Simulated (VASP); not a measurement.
**What goes wrong when CrTe is relaxed with a bad input**

Some relaxations of CrTe get a fault in the input on purpose. Which of them show, and how? The starting structure is a measured crystal structure from the Crystallography Open Database. The first relaxation on each setting starts from this cell expanded by 3 % in volume.

Program: VASP 6.6.1. Level of theory: Kohn-Sham DFT with plane waves and PAW; PBEsol. Results are calculated unless marked as measured.

**1. Set-up**

It takes space group P6_3/mmc (No. 194, hexagonal). The conventional cell has a = 3.981 Å, b = 3.981 Å, c = 6.211 Å, α = 90.00°, β = 90.00°, γ = 120.00°. Nearest to Te lie 6 Cr at 2.77 Å. Cr has 6 Te at 2.77 Å and 2 Cr at 3.11 Å nearest. Farther neighbours and most contacts between anions are not listed.

Coordinates:

```cif
data_structure
_symmetry_space_group_name_H-M 'P6_3/mmc'
_symmetry_Int_Tables_number 194
_cell_length_a 3.9810
_cell_length_b 3.9810
_cell_length_c 6.2110
_cell_angle_alpha 90.000
_cell_angle_beta 90.000
_cell_angle_gamma 120.000
_cell_volume 85.25
loop_
_atom_site_label
_atom_site_type_symbol
_atom_site_symmetry_multiplicity
_atom_site_Wyckoff_symbol
_atom_site_fract_x
_atom_site_fract_y
_atom_site_fract_z
_atom_site_occupancy
Te1 Te 2 c 0.66667 0.33333 0.75000 1
Cr1 Cr 2 a 0.00000 0.00000 0.50000 1
```

**2. Reference relaxation**

This run starts from the cell of an earlier relaxation, which isn't shown; the restart sets up the plane waves anew.

INCAR reads:

```
SYSTEM = CrTe
PREC = Accurate
ENCUT = 450
EDIFF = 1E-06
NELM = 100
ISMEAR = 1
SIGMA = 0.15
LREAL = .FALSE.
ALGO = Normal
GGA = PS
NBANDS = 26
ISPIN = 2
MAGMOM = 0 0 3 3
LMAXMIX = 4
LORBIT = 11
LWAVE = .FALSE.
LCHARG = .FALSE.
KPAR = 4
IBRION = 2
NSW = 50
ISIF = 3
EDIFFG = -0.004
```

POSCAR reads:

```
CrTe
1.0
    4.0338079393      0.0000000000      0.0000000000
   -2.0169039696      3.4933801494      0.0000000000
    0.0000000000      0.0000000000      5.9206931409
Te Cr
2 2
Direct
    0.6666666667      0.3333333333      0.7500000000
    0.3333333333      0.6666666667      0.2500000000
    0.0000000000      0.0000000000      0.5000000000
    0.0000000000      0.0000000000      0.0000000000
```

KPOINTS reads:

```
Automatic mesh
0
Gamma
10 10 6
0 0 0
```

The projector-augmented-wave data sets are Te and Cr_pv (PBE family, release 64).

Started as:

```console
> mpirun -np 4 vasp_std
```

Output:

```text
[banner, memory and clock lines left out]
running    4 mpi-ranks, on    1 nodes
 distrk:  each k-point on    1 cores,    4 groups
 distr:  one band on    1 cores,    1 groups

 POSCAR found type information on POSCAR TeCr
 POSCAR found :  2 types and       4 ions
|                                                                             |
|               ----> ADVICE to this user running VASP <----                  |
|                                                                             |
|     You enforced a specific xc type in the INCAR file but a different       |
|     [... a line on the potential file left out ...]
|     I HOPE YOU KNOW WHAT YOU ARE DOING!                                     |
|                                                                             |

 LDA part: xc-table for (Slater+PW92), standard interpolation
 POSCAR, INCAR and KPOINTS ok, starting setup
 FFT: planning ... GRIDC
 FFT: planning ... GRID_SOFT
 FFT: planning ... GRID
 WAVECAR not read
 entering main loop
       N       E                     dE             d eps       ncg     rms          rms(c)
DAV:   1     0.293509536768E+03    0.29351E+03   -0.17398E+04  6528   0.121E+03
DAV:   2    -0.101754920201E+02   -0.30369E+03   -0.29337E+03  5956   0.351E+02
DAV:   3    -0.278388934653E+02   -0.17663E+02   -0.17123E+02  7224   0.860E+01
DAV:   4    -0.283332384489E+02   -0.49434E+00   -0.49176E+00  6692   0.130E+01
DAV:   5    -0.283492766550E+02   -0.16038E-01   -0.16033E-01  8088   0.245E+00    0.138E+01
DAV:   6    -0.280449549615E+02    0.30432E+00   -0.17796E+01  6704   0.356E+01    0.125E+01
DAV:   7    -0.272716056575E+02    0.77335E+00   -0.41859E+00  6498   0.203E+01    0.510E+00
DAV:   8    -0.273055316104E+02   -0.33926E-01   -0.28997E-01  6328   0.238E+00    0.326E+00
DAV:   9    -0.273034668725E+02    0.20647E-02   -0.28982E-02  7142   0.105E+00    0.129E+00
DAV:  10    -0.273055834337E+02   -0.21166E-02   -0.51086E-03  7040   0.538E-01    0.742E-01
DAV:  11    -0.273053008484E+02    0.28259E-03   -0.26385E-03  6744   0.248E-01    0.269E-01
DAV:  12    -0.273054504280E+02   -0.14958E-03   -0.26757E-04  6390   0.106E-01    0.882E-02
DAV:  13    -0.273054526400E+02   -0.22120E-05   -0.21750E-05  7614   0.321E-02    0.279E-02
DAV:  14    -0.273054518926E+02    0.74745E-06   -0.41229E-06  5356   0.107E-02
   1 F= -.27305452E+02 E0= -.27304948E+02  d E =-.273055E+02  mag=     6.7705
[... from here on, the cycles between the ionic steps are left out ...]
   2 F= -.27305475E+02 E0= -.27305064E+02  d E =-.230726E-04  mag=     6.7557
   3 F= -.27305487E+02 E0= -.27305033E+02  d E =-.349694E-04  mag=     6.7627
   4 F= -.27305488E+02 E0= -.27305048E+02  d E =-.363530E-04  mag=     6.7604
   5 F= -.27305488E+02 E0= -.27305042E+02  d E =-.361077E-04  mag=     6.7614
   6 F= -.27305488E+02 E0= -.27305037E+02  d E =-.357809E-04  mag=     6.7621
   7 F= -.27305488E+02 E0= -.27305034E+02  d E =-.360097E-04  mag=     6.7624
   8 F= -.27305486E+02 E0= -.27305065E+02  d E =0.171265E-05  mag=     6.7570
   9 F= -.27305489E+02 E0= -.27305049E+02  d E =-.142374E-05  mag=     6.7605
  10 F= -.27305501E+02 E0= -.27305056E+02  d E =-.118073E-04  mag=     6.7597
  11 F= -.27305507E+02 E0= -.27305051E+02  d E =-.171997E-04  mag=     6.7576
 curvature:  -2.17 expect dE=-0.183E-04 dE for cont linesearch -0.770E-05
 ZBRENT: interpolating
 opt :   2.3173  next Energy=   -27.305511 (dE=-0.212E-04)
 bond charge predicted
       N       E                     dE             d eps       ncg     rms          rms(c)
DAV:   1    -0.273055651634E+02   -0.58685E-04   -0.20609E-03  5986   0.333E-01    0.589E-02
DAV:   2    -0.273055299428E+02    0.35221E-04   -0.18242E-04  6692   0.124E-01    0.407E-02
DAV:   3    -0.273055182957E+02    0.11647E-04   -0.41798E-05  6554   0.646E-02    0.220E-02
DAV:   4    -0.273055133423E+02    0.49535E-05   -0.13774E-05  7976   0.166E-02    0.123E-02
DAV:   5    -0.273055129284E+02    0.41386E-06   -0.98412E-07  3958   0.894E-03
  12 F= -.27305513E+02 E0= -.27305062E+02  d E =-.236024E-04  mag=     6.7583
 curvature:  -1.12 expect dE=-0.463E-05 dE for cont linesearch -0.102E-05
 trial: gam= 0.00000 g(F)=  0.994E-49 g(S)=  0.413E-05 ort =-0.462E-05 (trialstep = 0.110E+01)
 search vector abs. value=  0.413E-05
 reached required accuracy - stopping structural energy minimisation
```

It took 1.8 min on 4 MPI ranks of Intel Xeon 6975P-C (Granite Rapids), shared host; peak memory 1.3 GiB; 7.3 min of CPU time.

The logs omit lines about the potential files and the build; timing stands in the text.

Parts of OUTCAR (step 2):

```text
ion  position               nearest neighbor table
   1  0.667  0.333  0.750-   3 2.76   4 2.76   3 2.76   4 2.76   3 2.76   4 2.76
   2  0.333  0.667  0.250-   3 2.76   4 2.76   3 2.76   4 2.76   3 2.76   4 2.76
   3  0.000  0.000  0.500-   1 2.76   2 2.76   2 2.76   1 2.76   1 2.76   2 2.76   4 2.96   4 2.96

  LATTYP: Found a hexagonal cell.
 ALAT       =     4.0338079393
 C/A-ratio  =     1.4677677346

 Subroutine GETGRP returns: Found 24 space group operations
 (whereof 12 operations were pure point group operations)

The static configuration has the point symmetry D_3d.
 The point group associated with its full space group is D_6h.

 Found     56 irreducible k-points:

   k-points           NKPTS =     56   k-points in BZ     NKDIM =     56   number of bands    NBANDS=     26

   dimension x,y,z NGX =    28 NGY =   28 NGZ =   42
   dimension x,y,z NGXF=    56 NGYF=   56 NGZF=   84

   ENCUT  =  450.0 eV  33.07 Ry    5.75 a.u.   6.98  6.98 10.24*2*pi/ulx,y,z

   NELECT =      36.0000    total number of electrons

 k-points in reciprocal lattice and weights: Automatic mesh
   0.00000000  0.00000000  0.00000000       0.002
   0.10000000 -0.00000000  0.00000000       0.010
   0.20000000 -0.00000000  0.00000000       0.010
   0.30000000  0.00000000  0.00000000       0.010
   0.40000000 -0.00000000  0.00000000       0.010
   0.50000000 -0.00000000  0.00000000       0.005
   0.10000000  0.10000000  0.00000000       0.010
   0.20000000  0.10000000  0.00000000       0.020
   0.30000000  0.10000000  0.00000000       0.020
[...]
0.40000000  0.20000000  0.50000000       0.010
   0.30000000  0.30000000  0.50000000       0.010

 average (electrostatic) potential at core
       1 -86.0023       2 -86.0023       3 -67.1099       4 -67.1099

 E-fermi :   8.9462

 spin component 1
 k-point     1 :       0.0000    0.0000    0.0000
  band No.  band energies     occupation
    ...
     17       7.7075      1.00000
     18       7.7075      1.00000
     19       7.9287      1.00000
     20       7.9287      1.00000
     21       8.9427      0.51968
     22       9.2547     -0.00663
     23      10.9762     -0.00000
     24      10.9762     -0.00000
     25      10.9932     -0.00000
     26      12.2848      0.00000

 k-point     2 :       0.1000   -0.0000    0.0000
  band No.  band energies     occupation
    ...
     16       7.0234      1.00000
     17       7.5114      1.00000
     18       7.8016      1.00000
     19       7.8570      1.00000
     20       7.9267      1.00000
     21       9.2132     -0.01519
     22       9.2854     -0.00314
     23      10.1631     -0.00000
     24      10.8662     -0.00000
     25      11.8789     -0.00000
    ...

 k-point     3 :       0.2000   -0.0000    0.0000
  band No.  band energies     occupation
    ...
     16       7.1481      1.00000
     17       7.3928      1.00000
     18       7.7773      1.00000
     19       7.8066      1.00000
     20       7.9219      1.00000
     21       9.0651      0.01172
     22       9.4616     -0.00001
     23       9.8149     -0.00000
     24      10.8157     -0.00000
     25      12.2009      0.00000
    ...

 k-point     4 :       0.3000    0.0000    0.0000
  band No.  band energies     occupation
    ...
     18       7.6122      1.00000
     19       7.7160      1.00000
     20       7.9174      1.00000
     21       8.6955      1.01982
     22       8.9344      0.56640
     23      10.0434     -0.00000
     24      10.9642     -0.00000
     25      12.1482      0.00000
     26      13.1701      0.00000

 k-point     5 :       0.4000   -0.0000    0.0000
  band No.  band energies     occupation
    ...
     18       7.4621      1.00000
     19       7.6687      1.00000
     20       7.9163      1.00000
     21       8.1482      1.00000
     22       8.6943      1.01946
     23      10.0075     -0.00000
     24      11.1436     -0.00000
     25      12.1155      0.00000
     26      12.7845      0.00000

 k-point     6 :       0.5000   -0.0000    0.0000
  band No.  band energies     occupation
    ...
     18       7.5210      1.00000
     19       7.6379      1.00000
     20       7.8778      1.00000
     21       7.9173      1.00000
     22       8.6479      1.00830
     23       9.9765     -0.00000
     24      11.2168     -0.00000
     25      12.1355      0.00000
     26      12.5318      0.00000

  Total       -0.0125860     -0.0125860     -0.0050487     -0.0000000      0.0000000      0.0000000
  in kB       -0.2420172     -0.2420172     -0.0970813     -0.0000000      0.0000000      0.0000000
  external PRESSURE =      -0.1937053 kB  Pullay stress =       0.0000000 kB

  energy-cutoff  :      450.00
  volume of cell :       83.32
      direct lattice vectors                 reciprocal lattice vectors
     4.034556337  0.000000000  0.000000000     0.247858728  0.143101303  0.000000000
    -2.017278168  3.494028281 -0.000000000    -0.000000000  0.286202606  0.000000000
     0.000000000 -0.000000000  5.910552986    -0.000000000  0.000000000  0.169188907

 POSITION                                       TOTAL-FORCE (eV/Angst)
 -----------------------------------------------------------------------------------
      2.01728      1.16468      4.43291         0.000000      0.000000     -0.000000
     -0.00000      2.32935      1.47764         0.000000     -0.000000      0.000000
      0.00000     -0.00000      2.95528         0.000000      0.000000      0.000000
      0.00000      0.00000      0.00000        -0.000000      0.000000      0.000000
 -----------------------------------------------------------------------------------
    total drift:                               -0.000000      0.000000      0.000000

  FREE ENERGIE OF THE ION-ELECTRON SYSTEM (eV)
  ---------------------------------------------------
  free  energy   TOTEN  =       -27.3055129284 eV

  energy  without entropy=      -27.3041612964  energy(sigma->0) =      -27.30506238

 reached required accuracy - stopping structural energy minimisation

 total charge
# of ion       s       p       d       tot
------------------------------------------
    1        1.351   2.035   0.068   3.454
    2        1.351   2.035   0.068   3.454
    3        0.244   6.202   4.222  10.669
    4        0.244   6.202   4.222  10.669
--------------------------------------------------
tot          3.190  16.474   8.581  28.245

 magnetization (x)
# of ion       s       p       d       tot
------------------------------------------
    1        0.004  -0.128   0.024  -0.101
    2        0.004  -0.128   0.024  -0.101
    3        0.038   0.035   3.128   3.201
    4        0.038   0.035   3.128   3.201
--------------------------------------------------
tot          0.083  -0.186   6.304   6.201

[... 6 further parts left out ...]
```

Logs of long relaxations may skip ionic steps without a mark.

The PAW data sets were made with PBE, which is usual practice but a small mismatch for other functionals. The run keeps the 24 symmetry operations of its start, so it cannot find a distortion of lower symmetry.

The reference relaxation ends at 20.830 Å³ an atom.

**3. Relaxation with the cell held fixed (ISIF = 2)**

A slip made on purpose: the cell held fixed (ISIF = 2). Against step 2 the input has ISIF = 2 (also changed: NELM).

Changes to INCAR since step 2:

```diff
@@ -4,3 +4,3 @@
 EDIFF = 1E-06
-NELM = 100
+NELM = 60
 ISMEAR = 1
@@ -20,3 +20,3 @@
 NSW = 50
-ISIF = 3
+ISIF = 2
 EDIFFG = -0.004
```

POSCAR reads:

```
CrTe
1.0
    4.0204184052      0.0000000000      0.0000000000
   -2.0102092026      3.4817844727      0.0000000000
    0.0000000000      0.0000000000      6.2724990491
Te Cr
2 2
Direct
    0.6666666667      0.3333333333      0.7500000000
    0.3333333333      0.6666666667      0.2500000000
    0.0000000000      0.0000000000      0.5000000000
    0.0000000000      0.0000000000      0.0000000000
```

KPOINTS is that of step 2.

Started as:

```console
> mpirun -np 4 vasp_std
```

Output:

```text
[banner, memory and clock lines left out]
running    4 mpi-ranks, on    1 nodes
[...]
[... a notice as in an earlier step ...]

 LDA part: xc-table for (Slater+PW92), standard interpolation
 POSCAR, INCAR and KPOINTS ok, starting setup
[...]
entering main loop
       N       E                     dE             d eps       ncg     rms          rms(c)
DAV:   1     0.289326858688E+03    0.28933E+03   -0.17380E+04  6576   0.120E+03
DAV:   2    -0.102100868389E+02   -0.29954E+03   -0.28921E+03  5986   0.345E+02
DAV:   3    -0.277629106609E+02   -0.17553E+02   -0.17063E+02  7168   0.852E+01
DAV:   4    -0.282329947958E+02   -0.47008E+00   -0.46808E+00  6754   0.127E+01
[...]
DAV:  13    -0.272670338775E+02   -0.22220E-04   -0.71661E-05  7572   0.609E-02    0.388E-02
DAV:  14    -0.272670367712E+02   -0.28938E-05   -0.16485E-05  6700   0.208E-02    0.142E-02
DAV:  15    -0.272670370777E+02   -0.30644E-06   -0.49026E-06  4630   0.170E-02
   1 F= -.27267037E+02 E0= -.27266328E+02  d E =-.272670E+02  mag=     7.3553
[...]
reached required accuracy - stopping structural energy minimisation
```

Wall time 22 s (4 MPI ranks); peak memory 1.3 GiB; 85 s of CPU time.

From OUTCAR (step 3):

```text
  Total       -0.4784911     -0.4784911     -1.6622264      0.0000000      0.0000000      0.0000000
  in kB       -8.7311344     -8.7311344    -30.3310193      0.0000000      0.0000000      0.0000000
  external PRESSURE =     -15.9310960 kB  Pullay stress =       0.0000000 kB

 POSITION                                       TOTAL-FORCE (eV/Angst)
 -----------------------------------------------------------------------------------
      2.01021      1.16059      4.70437        -0.000000     -0.000000      0.000000
     -0.00000      2.32119      1.56812         0.000000      0.000000      0.000000
      0.00000      0.00000      3.13625        -0.000000      0.000000      0.000000
      0.00000      0.00000      0.00000        -0.000000      0.000000      0.000000
 -----------------------------------------------------------------------------------
    total drift:                                0.000000     -0.000000      0.000000

  FREE ENERGIE OF THE ION-ELECTRON SYSTEM (eV)
  ---------------------------------------------------
  free  energy   TOTEN  =       -27.2670370777 eV

  energy  without entropy=      -27.2649090006  energy(sigma->0) =      -27.26632772

 magnetization (x)
# of ion       s       p       d       tot
------------------------------------------
    1        0.007  -0.132   0.023  -0.101
    2        0.007  -0.132   0.023  -0.101
    3        0.042   0.034   3.378   3.453
    4        0.042   0.034   3.378   3.453
--------------------------------------------------
tot          0.098  -0.196   6.803   6.705

[... 2 parts as in an earlier step ...]

[... 2 further parts left out ...]
[key lines of the parts left out:]
E-fermi :   8.2923
```

With the cell held fixed (ISIF = 2) the cell ends at 21.951 Å³ an atom, +5.38 % from the reference, a by -0.4 % and c by +6.1 %.

**4. Relaxation with a cutoff far too low**

A slip made on purpose: a cutoff far too low. Against step 2 the input has PREC = Normal and ENCUT = 150 (also changed: NELM).

Changes to INCAR since step 3:

```diff
@@ -1,4 +1,4 @@
 SYSTEM = CrTe
-PREC = Accurate
-ENCUT = 450
+PREC = Normal
+ENCUT = 150
 EDIFF = 1E-06
@@ -20,3 +20,3 @@
 NSW = 50
-ISIF = 2
+ISIF = 3
 EDIFFG = -0.004
```

POSCAR is that of step 3.

KPOINTS is that of step 3.

Started as:

```console
> mpirun -np 4 vasp_std
```

Output:

```text
[... set-up lines as in an earlier step ...]
 entering main loop
       N       E                     dE             d eps       ncg     rms          rms(c)
DAV:   1     0.103552289297E+03    0.10355E+03   -0.10730E+04  7570   0.482E+02
DAV:   2    -0.108260548181E+02   -0.11438E+03   -0.11037E+03  7558   0.169E+02
DAV:   3    -0.147148454621E+02   -0.38888E+01   -0.38074E+01  7232   0.263E+01
DAV:   4    -0.147692402069E+02   -0.54395E-01   -0.54127E-01  6870   0.289E+00
[...]
DAV:  17    -0.643060717323E+01    0.14127E-05   -0.91979E-07  3220   0.566E-03    0.114E-01
DAV:  18    -0.643060568221E+01    0.14910E-05   -0.55195E-07  3058   0.341E-03    0.113E-01
DAV:  19    -0.643060487439E+01    0.80782E-06   -0.81879E-08  3032   0.133E-03
   1 F= -.64306049E+01 E0= -.64306715E+01  d E =-.643060E+01  mag=     7.8423
[...]
-----------------------------------------------------------------------------
|                                                                             |
|     EEEEEEE  RRRRRR   RRRRRR   OOOOOOO  RRRRRR      ###     ###     ###     |
[...]
|     E        R   R    R   R    O     O  R   R                               |
|     E        R    R   R    R   O     O  R    R      ###     ###     ###     |
|     EEEEEEE  R     R  R     R  OOOOOOO  R     R     ###     ###     ###     |
|                                                                             |
|     Orbital orthonormalization failed in the inversion of matrix            |
|     LAPACK: Routine ZPOTRF failed! kpoint: 1 spin: 1                        |
|                                                                             |
|     Possible solutions for this issue are:                                  |
|     - Please check whether the atoms are too close to each other.           |
|     - Decreasing POTIM might help during relaxations or MDs.                |
|     - Deleting CHGCAR or WAVECAR if incompatible with the structure.        |
|     - Try calculating without symmetrizing (ISYM = 0 or ISYM = -1).         |
|     - As last resort: using a different PAW for some of the atoms.          |
|                                                                             |
|       ---->  I REFUSE TO CONTINUE WITH THIS SICK JOB ... BYE!!! <----       |
|                                                                             |
 -----------------------------------------------------------------------------

1
1
1
1
```

Run time: 6.8 s. Hardware: 4 MPI ranks.

VASP stopped with this message: “Orbital orthonormalization failed in the inversion of matrix LAPACK: Routine ZPOTRF failed! kpoint: 1 spin: 1”.

(Part 1 of 2 ends here.)

[Lines on the potential files, build, host, timing and source positions are cut from VASP's logs without a mark.]

[Logs are printed without paths, hosts, clocks, repeated set-up lines and the standing remarks that a program may print on its own settings, such as how far it seeks lower states.]

[Hosts, paths, dates, database ids (printed as entryN), source tags and the programs' standing remarks are cut or masked in the printed files.]
